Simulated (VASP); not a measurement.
**ScIr: single point with r2SCAN**

The system is ScIr.

```xyz
2
Lattice="3.2124 0.0000 0.0000 0.0000 3.2124 0.0000 0.0000 0.0000 3.2124" Properties=species:S:1:pos:R:3 pbc="T T T"
Sc    1.6062    1.6062    1.6062
Ir    0.0000    0.0000    0.0000
```

```yaml
Program: VASP 6.6.1
Task: single point
Functional: r2SCAN
Potentials_or_basis: VASP PAW PBE potentials, release 64 (Sc_sv, Ir_sv_GW)
Cutoff: 620 eV
k_mesh: 13 × 13 × 13
Occupations: fermi-dirac, width 0.05 eV
Spin: no spin polarisation
```

* Pressure: 0.5 GPa

Levels at points of the mesh, in eV from the Fermi level:
| k point | band 11 | band 12 | band 13 | band 14 | band 15 | band 16 | band 17 | band 18 |
| --- | --- | --- | --- | --- | --- | --- | --- | --- |
| (0.00, 0.00, 0.00) | -5.11 | -2.01 | -2.01 | -2.01 | 2.51 | 2.51 | 4.53 | 4.53 |

Run time: 5 min on 1 thread of Intel(R) Xeon(R) Platinum 8259CL CPU @ 2.50GHz (Skylake/Cascade Lake) (shared host), peak memory 0.24 GiB.

Caveat: the PAW data sets were made with another functional, which shifts forces and pressure a little; spin-orbit coupling is left out, which moves the levels of the heavy elements.
